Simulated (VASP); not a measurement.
# CaLa3Si8 (P-4m2) in VASP: single point with PBEsol

Aim: the single point of CaLa3Si8 with PBEsol.

All numbers are computed with VASP 6.6.1; they aren't measurements. Logs are shortened: lines on timing, memory, paths and dates and some standing lists are left out, and cuts for length are marked.

## 1. The cell of the first run

Symmetry: P-4m2, No. 115, tetragonal system. The conventional cell has a = 4.300 Å, b = 4.300 Å, c = 13.528 Å, α = 90.00°, β = 90.00°, γ = 90.00°. Ca (site symmetry -4m2) has 12 Si at 3.08 to 3.25 Å and 4 La at 3.98 Å within 4.1 Å. Within 4.1 Å of La (site symmetry -4m2) lie 12 Si at 3.10 to 3.26 Å and 4 La at 4.03 Å. Within 4.1 Å of La (site symmetry 2mm) lie 12 Si at 3.08 to 3.26 Å and 2 Ca at 3.98 Å and 2 La at 4.03 Å. Si (site symmetry 2mm) has 3 Si at 2.31 to 2.39 Å and 2 La at 3.08 Å within 3.1 Å. Si (site symmetry 2mm) has 3 Si at 2.32 to 2.40 Å and 6 La at 3.11 to 3.26 Å within 3.3 Å. Si (site symmetry 2mm) has 3 Si at 2.32 to 2.39 Å and 2 Ca at 3.08 Å within 3.1 Å. Si (site symmetry 2mm) has 3 Si at 2.32 to 2.40 Å and 6 La at 3.10 to 3.26 Å within 3.3 Å.

## 2. Single point, PBEsol

Contents of INCAR:

```
PREC = Accurate ; ENCUT = 520
EDIFF = 1E-6 ; ISMEAR = -1
SIGMA = 0.05 ; LREAL = False
LASPH = True ; NELM = 60
ALGO = Normal ; ISIF = 2
LWAVE = False ; LCHARG = False
GGA = PS ; NBANDS = 50
```

Contents of KPOINTS:

```
Automatic mesh
0
Gamma
  9 9 3
```

Contents of POSCAR:

```
CaLa3Si8
1.0
    4.3003236572      0.0000000000      0.0000000000
    0.0000000000      4.3003236572      0.0000000000
    0.0000000000      0.0000000000     13.5277743242
Ca La Si
1 3 8
Direct
    0.5000000000      0.5000000000      0.0000000000
    0.0000000000      0.0000000000      0.5000000000
    0.5000000000      0.0000000000      0.7521182456
    0.0000000000      0.5000000000      0.2478817544
    0.0000000000      0.0000000000      0.9147594676
    0.5000000000      0.5000000000      0.4141217078
    0.0000000000      0.5000000000      0.8369300483
    0.5000000000      0.0000000000      0.3345930818
    0.0000000000      0.0000000000      0.0852405324
    0.5000000000      0.5000000000      0.5858782922
    0.5000000000      0.0000000000      0.1630699517
    0.0000000000      0.5000000000      0.6654069182
```

Potentials or basis: VASP PAW PBE potentials, release 64 (Ca_sv, La, Si).

Command:

```console
$ cat potpaw_PBE.64/Ca_sv/POTCAR potpaw_PBE.64/La/POTCAR potpaw_PBE.64/Si/POTCAR > POTCAR
$ mpirun -np 1 vasp_std > vasp.out
```

OUTCAR:

```text
PREC = Accurate
   ENCUT = 520
   EDIFF = 1E-6
   ISMEAR = -1
   LREAL = False
   LASPH = True
   NELM = 60
   ISIF = 2
   GGA = PS

 ion  position               nearest neighbor table
   1  0.500  0.500  0.000-   7 3.08  11 3.08  11 3.08   7 3.08
   2  0.000  0.000  0.500-   8 3.10  12 3.10  12 3.10   8 3.10   6 3.26  10 3.26  10 3.26   6 3.26
                             6 3.26  10 3.26   6 3.26  10 3.26
   3  0.500  0.000  0.752-   5 3.08   5 3.08  10 3.11  10 3.11   7 3.25   7 3.25   7 3.25   7 3.25
                            12 3.26  12 3.26  12 3.26  12 3.26
   4  0.000  0.500  0.248-   9 3.08   9 3.08   6 3.11   6 3.11  11 3.25  11 3.25  11 3.25  11 3.25
                             8 3.26   8 3.26   8 3.26   8 3.26
   5  0.000  0.000  0.915-   9 2.31   7 2.39   7 2.39   3 3.08   3 3.08
   6  0.500  0.500  0.414-  10 2.32   8 2.40   8 2.40   4 3.11   4 3.11   2 3.26   2 3.26   2 3.26
                             2 3.26
   7  0.000  0.500  0.837-  12 2.32   5 2.39   5 2.39   1 3.08   1 3.08   3 3.25   3 3.25   3 3.25
                             3 3.25
   8  0.500  0.000  0.335-  11 2.32   6 2.40   6 2.40   2 3.10   2 3.10   4 3.26   4 3.26   4 3.26
                             4 3.26
   9  0.000  0.000  0.085-   5 2.31  11 2.39  11 2.39   4 3.08   4 3.08
  10  0.500  0.500  0.586-   6 2.32  12 2.40  12 2.40   3 3.11   3 3.11   2 3.26   2 3.26   2 3.26
                             2 3.26
  11  0.500  0.000  0.163-   8 2.32   9 2.39   9 2.39   1 3.08   1 3.08   4 3.25   4 3.25   4 3.25
                             4 3.25
  12  0.000  0.500  0.665-   7 2.32  10 2.40  10 2.40   2 3.10   2 3.10   3 3.26   3 3.26   3 3.26
                             3 3.26

  LATTYP: Found a simple tetragonal cell.
 ALAT       =     4.3003236572
 C/A-ratio  =     3.1457572505

  Lattice vectors:

 A1 = (   4.3003236572,   0.0000000000,   0.0000000000)
 A2 = (   0.0000000000,   4.3003236572,   0.0000000000)
 A3 = (   0.0000000000,   0.0000000000,  13.5277743242)

Analysis of symmetry for initial positions (statically):
=====================================================================
 Subroutine PRICEL returns:
 Original cell was already a primitive cell.

 Routine SETGRP: Setting up the symmetry group for a
 simple tetragonal supercell.

 Subroutine GETGRP returns: Found  8 space group operations
 (whereof  8 operations were pure point group operations)
 out of a pool of 16 trial point group operations.

The static configuration has the point symmetry D_2d.

Analysis of symmetry for dynamics (positions and initial velocities):
=====================================================================
 Subroutine PRICEL returns:
 Original cell was already a primitive cell.

 Routine SETGRP: Setting up the symmetry group for a
 simple tetragonal supercell.

 Subroutine GETGRP returns: Found  8 space group operations
 (whereof  8 operations were pure point group operations)
 out of a pool of 16 trial point group operations.

The dynamic configuration has the point symmetry D_2d.

 Subroutine INISYM returns: Found  8 space group operations
 (whereof  8 operations are pure point group operations),
 and found     1 'primitive' translations

----------------------------------------------------------------------------------------

                                     Primitive cell

  volume of cell :     250.1662

  direct lattice vectors                    reciprocal lattice vectors
     4.300323657  0.000000000  0.000000000     0.232540636  0.000000000  0.000000000
     0.000000000  4.300323657  0.000000000     0.000000000  0.232540636  0.000000000
     0.000000000  0.000000000 13.527774324     0.000000000  0.000000000  0.073921990

  length of vectors
     4.300323657  4.300323657 13.527774324     0.232540636  0.232540636  0.073921990

  position of ions in fractional coordinates (direct lattice)
     0.500000000  0.500000000  0.000000000
     0.000000000  0.000000000  0.500000000
     0.500000000  0.000000000  0.752118246
     0.000000000  0.500000000  0.247881754
     0.000000000  0.000000000  0.914759468
     0.500000000  0.500000000  0.414121708
     0.000000000  0.500000000  0.836930048
     0.500000000  0.000000000  0.334593082
     0.000000000  0.000000000  0.085240532
     0.500000000  0.500000000  0.585878292
     0.500000000  0.000000000  0.163069952
     0.000000000  0.500000000  0.665406918

  ion indices of the primitive-cell ions
   primitive index   ion index
                 1           1
[... 25 lines left out ...]
     0.000000000  0.000000000  0.024640663     0.000000000  0.000000000  0.333333333

  Length of vectors
     0.025837848  0.025837848  0.024640663

  Shift w.r.t. Gamma in fractional coordinates (k-lattice)
     0.000000000  0.000000000  0.000000000

 Subroutine IBZKPT returns following result:
 ===========================================

 Found     30 irreducible k-points:

 Following reciprocal coordinates:
            Coordinates               Weight
  0.000000  0.000000  0.000000      1.000000
  0.111111  0.000000  0.000000      4.000000
  0.222222  0.000000  0.000000      4.000000
  0.333333  0.000000  0.000000      4.000000
  0.444444  0.000000  0.000000      4.000000
  0.111111  0.111111  0.000000      4.000000
[... 16 lines left out ...]
  0.333333  0.111111  0.333333     16.000000
  0.444444  0.111111  0.333333     16.000000
 [... further k-points ...]
   k-points           NKPTS =     30   k-points in BZ     NKDIM =     30   number of bands    NBANDS=     50
   number of dos      NEDOS =    301   number of ions     NIONS =     12
   total plane-waves  NPLWV = 110592
   dimension x,y,z NGX =    32 NGY =   32 NGZ =  108
   dimension x,y,z NGXF=    64 NGYF=   64 NGZF=  216
   ions per type =               1   3   8
   NGX,Y,Z   is equivalent  to a cutoff of  12.37, 12.37, 13.27 a.u.
   NGXF,Y,Z  is equivalent  to a cutoff of  24.74, 24.74, 26.54 a.u.
 SYSTEM =  unknown system
   PREC   = accura    normal or accurate (medium, high low for compatibility)
   ISTART =      0    job   : 0-new  1-cont  2-samecut
   ICHARG =      2    charge: 1-file 2-atom 10-const
   ISPIN  =      1    spin polarized calculation?
   LNONCOLLINEAR =      F non collinear calculations
   LSORBIT =      F    spin-orbit coupling
   LASPH  =      T    aspherical Exc in radial PAW
   ENCUT  =  520.0 eV  38.22 Ry    6.18 a.u.   8.00  8.00 25.15*2*pi/ulx,y,z
   NELM   =     60;   NELMIN=  2; NELMDL= -5     # of ELM steps
   EDIFF  = 0.1E-05   stopping-criterion for ELM
   LREAL  =      F    real-space projection
   EDIFFG = 0.1E-04   stopping-criterion for IOM
   NSW    =      0    number of steps for IOM
   IBRION =     -1    ionic relax: 0-MD 1-quasi-New 2-CG
   NFREE  =      0    steps in history (QN), initial steepest desc. (CG)
   ISIF   =      2    stress and relaxation
   ISYM   =      2    0-nonsym 1-usesym 2-fastsym
   POTIM  = 0.5000    time-step for ionic-motion
   TEBEG  =    0.0;   TEEND  =   0.0 temperature during run
   PSTRESS=    0.0 pullay stress
   NELECT =      75.0000    total number of electrons
   NUPDOWN=      -1.0000    fix difference up-down
   EMIN   =  10.00;   EMAX   =-10.00  energy-range for DOS
   EFERMI =   0.00;   METHOD = LEGACY
   ISMEAR =    -1;   SIGMA  =   0.05  broadening in eV -4-tet -1-fermi 0-gaus
   EFERMI_NEDOS =   21; number of points for ismear=-14 and -15
   IALGO  =     38    algorithm
   IMIX   =      4    mixing-type and parameters
     AMIX     =   0.40;   BMIX     =  1.00
     AMIX_MAG =   1.60;   BMIX_MAG =  1.00
  volume/ion in A,a.u.               =      20.85       140.68
  Fermi-wavevector in a.u.,A,eV,Ry     =   1.095685  2.070544 16.334142  1.200526
  Thomas-Fermi vector in A             =   2.232013
   LORBIT       =      0    0 simple, 1 ext, 2 COOP (PROOUT), +10 PAW based schemes
   GGA     = PS    functional components
   LHFCALC =     F    Hartree Fock is set to
   AEXX    =    0.0000 exact exchange contribution
   IVDW    =     0    specifies the selected vdW correction
   LEPSILON=     F    determine dielectric tensor
   LRPA    =     F    only Hartree local field effects (RPA)
 non-spin polarized calculation
  energy-cutoff  :      520.00
  volume of cell :      250.17
 maximum number of plane-waves:      6790
 NGX is ok and might be reduce to    32
   NGX = 15   NGY = 15   NGZ = 51

 number of electron      74.9999999 magnetization

 Free energy of the ion-electron system (eV)
  ---------------------------------------------------
  ext. energy  EPLUGINS =         0.00000000
  ---------------------------------------------------
  free energy    TOTEN  =       -72.00926338 eV

  energy without entropy =      -71.96853234  energy(sigma->0) =      -71.98889786

 E-fermi :   8.3880     XC(G=0): -10.4081

 val. band max:        8.3866596600   @ k =   0.1111   0.0000   0.3333
 cond. band min:       8.3897741313   @ k =   0.4444   0.2222   0.3333
 fundamental gap:      0.0031144713
 Fermi energy:         8.3880300756

 k-point     1 :       0.0000    0.0000    0.0000
  band No.  band energies     occupation
      1     -32.2976      2.00000
      2     -24.0465      2.00000
      3     -24.0186      2.00000
      4     -23.9994      2.00000
      5     -13.4378      2.00000
      6     -13.4306      2.00000
[... 1237 lines left out ...]
     48      10.4743      0.00000
     49      10.6029      0.00000

 [... further k-points ...]

 [bands above 49 left out]

------------------------ aborting loop because EDIFF is reached ----------------------------------------

  FORCE on cell =-STRESS in cart. coord.  units (eV):
  Direction    XX          YY          ZZ          XY          YZ          ZX
  --------------------------------------------------------------------------------------
  -------------------------------------------------------------------------------------
  Total        0.0488594      0.0488594      0.0840077      0.0000000      0.0000000      0.0000000
  in kB        0.3129174      0.3129174      0.5380234      0.0000000      0.0000000      0.0000000
  external PRESSURE =       0.3879528 kB  Pullay stress =       0.0000000 kB

 VOLUME and BASIS-vectors are now :
 -----------------------------------------------------------------------------
  energy-cutoff  :      520.00
  volume of cell :      250.17
      direct lattice vectors                 reciprocal lattice vectors
     4.300323657  0.000000000  0.000000000     0.232540636  0.000000000  0.000000000
     0.000000000  4.300323657  0.000000000     0.000000000  0.232540636  0.000000000
     0.000000000  0.000000000 13.527774324     0.000000000  0.000000000  0.073921990

 POSITION                                       TOTAL-FORCE (eV/Angst)
 -----------------------------------------------------------------------------------
      2.15016      2.15016      0.00000         0.000000      0.000000      0.000000
      0.00000      0.00000      6.76389        -0.000000     -0.000000      0.000000
      2.15016      0.00000     10.17449         0.000000     -0.000000     -0.004322
      0.00000      2.15016      3.35329        -0.000000     -0.000000      0.004322
      0.00000      0.00000     12.37466         0.000000     -0.000000     -0.004756
      2.15016      2.15016      5.60215         0.000000     -0.000000     -0.003358
      0.00000      2.15016     11.32180         0.000000     -0.000000     -0.000674
      2.15016      0.00000      4.52630         0.000000     -0.000000      0.002403
      0.00000      0.00000      1.15311         0.000000     -0.000000      0.004756
      2.15016      2.15016      7.92563         0.000000     -0.000000      0.003358
      2.15016      0.00000      2.20597         0.000000     -0.000000      0.000674
      0.00000      2.15016      9.00147        -0.000000     -0.000000     -0.002403
 -----------------------------------------------------------------------------------
    total drift:                                0.000000     -0.000000      0.000000

  FREE ENERGIE OF THE ION-ELECTRON SYSTEM (eV)
  ---------------------------------------------------
  free  energy   TOTEN  =       -72.0092633845 eV

  energy  without entropy=      -71.9685323404  energy(sigma->0) =      -71.98889786
```

Run time: 10 min. Hardware: 1 thread of Intel Xeon Platinum 8259CL at 2.50GHz (Skylake/Cascade Lake), shared host; peak memory 0.54 GiB.

What came out:

- Free energy: -72.0093 eV
- Pressure: 0.0 GPa
- Largest force: 0.005 eV/Å
- Band gap on the k mesh: zero (an odd number of electrons rules out a gap without spin polarisation)

Forces in eV/Å, atoms in the order of the input:
```
Ca   0.000  0.000  0.000
La   0.000  0.000  0.000
La   0.000  0.000 -0.004
La   0.000  0.000  0.004
Si   0.000  0.000 -0.005
Si   0.000  0.000 -0.003
Si   0.000  0.000 -0.001
Si   0.000  0.000  0.002
Si   0.000  0.000  0.005
Si   0.000  0.000  0.003
Si   0.000  0.000  0.001
Si   0.000  0.000 -0.002
```

Caveat: the PAW data sets were made with another functional, which shifts forces and pressure a little; spin-orbit coupling is left out, which moves the levels of the heavy elements.
